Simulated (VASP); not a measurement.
# Lattice of YPb3 across functionals and dispersion corrections, part 3 of 3

Which functional gives the lattice of YPb3 as experiment finds it, and is a dearer one worth its cost? LASPH is on for some levels and off for others; the table marks which. The start is a cell from a database of measured crystal structures.

VASP 6.6.1, plane waves and PAW; the level of theory is named at each step.

Still holding for the runs below: This run has no spin polarisation. Its electron count is odd, so without a moment it is a metal by construction. The k-mesh is coarse for a metal.

So far. Step 4 (Relaxation with PBE): It ends at 29.34 Å³/atom, +5.2 % from the start, with 0.01 GPa left. The conventional cell has a = 4.896 Å. Step 5 (Relaxation with r2SCAN): It ends at 28.73 Å³/atom, +3.0 % from the start, with 0.00 GPa left. The conventional cell has a = 4.862 Å.

## (6) Relaxation with PBEsol + D3(BJ)

This step: PBEsol with D3(BJ); plane waves and PAW (Pb_d, Y_sv) (VASP 6.6.1).

A dispersion term adds the long-range attraction that semilocal functionals lack. D3 with Becke-Johnson damping keeps a finite attraction at short range.

Contents of INCAR:

```
SYSTEM = YPb3
PREC = Accurate
ENCUT = 520
EDIFF = 1E-06
NELM = 100
ISMEAR = -1
SIGMA = 0.05
LREAL = .FALSE.
ALGO = Normal
GGA = PS
IVDW = 12
NBANDS = 32
LORBIT = 11
LWAVE = .FALSE.
LCHARG = .FALSE.
KPAR = 2
IBRION = 2
NSW = 60
ISIF = 3
EDIFFG = -0.01
```

Contents of POSCAR:

```
YPb3
1.0
    4.8140000000      0.0000000000      0.0000000000
    0.0000000000      4.8140000000      0.0000000000
    0.0000000000      0.0000000000      4.8140000000
Pb Y
3 1
Direct
    0.5000000000      0.5000000000      0.0000000000
    0.5000000000      0.0000000000      0.5000000000
    0.0000000000      0.5000000000      0.5000000000
    0.0000000000      0.0000000000      0.0000000000
```

Contents of KPOINTS:

```
Automatic mesh
0
Gamma
5 5 5
0 0 0
```

The projector-augmented-wave data sets are Pb_d and Y_sv (PBE family, release 64).

On the command line:

```
$ mpirun -np 2 vasp_std
```

What it wrote:

```text
[banner, memory and clock lines left out]
running    2 mpi-ranks, on    1 nodes
[...]
[... a notice as in an earlier step ...]

 LDA part: xc-table for (Slater+PW92), standard interpolation
 POSCAR, INCAR and KPOINTS ok, starting setup
[...]
entering main loop
       N       E                     dE             d eps       ncg     rms          rms(c)
[... 15 cycles as in an earlier step ...]
   1 F= -.22100767E+02 E0= -.22095537E+02  d E =-.221008E+02
[...]
N       E                     dE             d eps       ncg     rms          rms(c)
DAV:   1    -0.237815650365E+02   -0.35704E+01   -0.10768E+02   784   0.127E+02    0.112E+01
DAV:   2    -0.205992154446E+02    0.31823E+01   -0.90093E+00   848   0.408E+01    0.427E+00
DAV:   3    -0.200675667215E+02    0.53165E+00   -0.20986E+00   976   0.166E+01    0.967E-01
DAV:   4    -0.200799074035E+02   -0.12341E-01   -0.18097E-01  1016   0.188E+00    0.127E+00
[...]
2 F= -.22144861E+02 E0= -.22140330E+02  d E =-.440944E-01
 trial-energy change:   -0.044094  1 .order   -0.039480   -0.168448    0.089488
 step:   0.6765(harm=  0.6531)  dis= 0.00000  next Energy=   -22.159178 (dE=-0.584E-01)
[...]
N       E                     dE             d eps       ncg     rms          rms(c)
DAV:   1    -0.205320213283E+02   -0.43714E+00   -0.12144E+01   768   0.480E+01    0.347E+00
DAV:   2    -0.202261229734E+02    0.30590E+00   -0.85406E-01   880   0.115E+01    0.151E+00
DAV:   3    -0.201607640918E+02    0.65359E-01   -0.24151E-01   968   0.561E+00    0.303E-01
DAV:   4    -0.201619534944E+02   -0.11894E-02   -0.17922E-02  1024   0.706E-01    0.435E-01
DAV:   5    -0.201629320989E+02   -0.97860E-03   -0.23060E-03  1064   0.196E-01    0.169E-01
DAV:   6    -0.201631722672E+02   -0.24017E-03   -0.29774E-04   912   0.127E-01    0.731E-02
DAV:   7    -0.201633195158E+02   -0.14725E-03   -0.25666E-04  1080   0.720E-02    0.402E-02
DAV:   8    -0.201633234729E+02   -0.39571E-05   -0.56676E-05   800   0.482E-02    0.892E-03
DAV:   9    -0.201633233962E+02    0.76787E-07   -0.35601E-06   680   0.117E-02
   3 F= -.22159637E+02 E0= -.22154997E+02  d E =-.588697E-01
[...]
reached required accuracy - stopping structural energy minimisation
```

Wall time 75 s (2 MPI ranks of Intel Xeon Platinum 8375C at 2.90GHz (Ice Lake), shared host); peak memory 0.46 GiB; 2.4 min of CPU time.

From OUTCAR (step 6):

```text
 Edisp (eV)   -2.04998

 Edisp (eV)   -1.99631

  Total      -0.00094    -0.00094    -0.00094     0.00000     0.00000     0.00000
  in kB      -0.01429    -0.01429    -0.01429     0.00000     0.00000     0.00000
  external pressure =       -0.01 kB  Pullay stress =        0.00 kB

 POSITION                                       TOTAL-FORCE (eV/Angst)
 -----------------------------------------------------------------------------------
      2.36462      2.36462     -0.00000         0.000000      0.000000      0.000000
      2.36462     -0.00000      2.36462         0.000000     -0.000000      0.000000
     -0.00000      2.36462      2.36462        -0.000000     -0.000000      0.000000
      0.00000      0.00000      0.00000         0.000000      0.000000      0.000000
 -----------------------------------------------------------------------------------
    total drift:                                0.000000      0.000000      0.000000

  FREE ENERGIE OF THE ION-ELECTRON SYSTEM (eV)
  ---------------------------------------------------
  free  energy   TOTEN  =       -22.1596367183 eV

  energy  without entropy=      -22.1503579966  energy(sigma->0) =      -22.15499736

[... 2 parts as in an earlier step ...]

[... 2 further parts left out ...]
[key lines of the parts left out:]
E-fermi :   7.6311
```

Dispersion corrections of this kind ignore metallic screening and tend to overbind metals.

It ends at 26.44 Å³/atom, -5.2 % from the start, with 0.00 GPa left. The conventional cell has a = 4.729 Å. Against plain PBEsol, the dispersion term moves a by -1.6 %.

## (7) The cells as a table

This step: relaxed cells at several levels; plane waves and PAW (VASP 6.6.1).

No new run; the numbers come from the runs before.

Lengths are those of the conventional cell; cost is the wall time of each run, as given at its step, times its ranks, without the set-up around it; LASPH differs between rows, which moves results and costs too. Results by level, by row:

| level | volume (Å³/atom) | change from the start (%) | a (Å) | cost (core minutes) | LASPH |
| --- | --- | --- | --- | --- | --- |
| PBEsol | 27.75 | -0.5 | 4.806 | 2.1 | off |
| LDA | 26.94 | -3.4 | 4.759 | 1.97 | off |
| PBE | 29.34 | 5.2 | 4.896 | 2.2 | off |
| r2SCAN | 28.73 | 3 | 4.862 | 8.04 | on |
| PBEsol + D3(BJ) | 26.44 | -5.2 | 4.729 | 2.5 | off |

## (8) Outcome

- volume, PBEsol: 27.75 Å³/atom
- volume, LDA: 26.94 Å³/atom
- volume, PBE: 29.34 Å³/atom
- volume, r2SCAN: 28.73 Å³/atom
- volume, PBEsol + D3(BJ): 26.44 Å³/atom

What this shows: For YPb3 the levels give volumes between 26.44 Å³/atom (PBEsol + D3(BJ)) and 29.34 Å³/atom (PBE), a spread of 11.0 %, while the cost of the finished runs spans a factor of 4.1. Against the volume of the start, a cell from experiment, PBEsol comes nearest (-0.5 %) and PBE lies farthest (+5.2 %); thermal expansion is in that cell alone. Within 2 % of it: PBEsol. The costs hold the number of ionic steps as well as the price of the functional. Adding D3(BJ) to PBEsol changes the volume by -4.7 % (a by -1.6 %). Pairwise corrections of the D and TS kind ignore the screening in a metal, so they may overbind here. Within 0.02 Å all end in space group Pm-3m; the runs can't lower the symmetry of the start. The k-sampling is coarse for a metal, so the Fermi level, pressures and the shape of the cell carry errors. Spin-orbit coupling is left out. LASPH is on for some levels and off for others, so differences between them are not the functional's alone. Each is a single relaxation on the plane waves of the start cell, so larger changes of volume carry a basis-set error that was not tested here. Zero-point and thermal expansion are not included.

[Lines on the potential files, build, host, timing and source positions are cut from VASP's logs without a mark.]

[Logs are printed without paths, hosts, clocks, repeated set-up lines and the standing remarks that a program may print on its own settings, such as how far it seeks lower states.]

[Hosts, paths, dates, database ids (printed as entryN), source tags and the programs' standing remarks are cut or masked in the printed files.]

[A measured line is paired with the nearest computed mode of its activity, which favours agreement.]

[In band tables of VASP the shares of atoms and orbitals are scaled to a sum of 1 inside the atoms' spheres.]
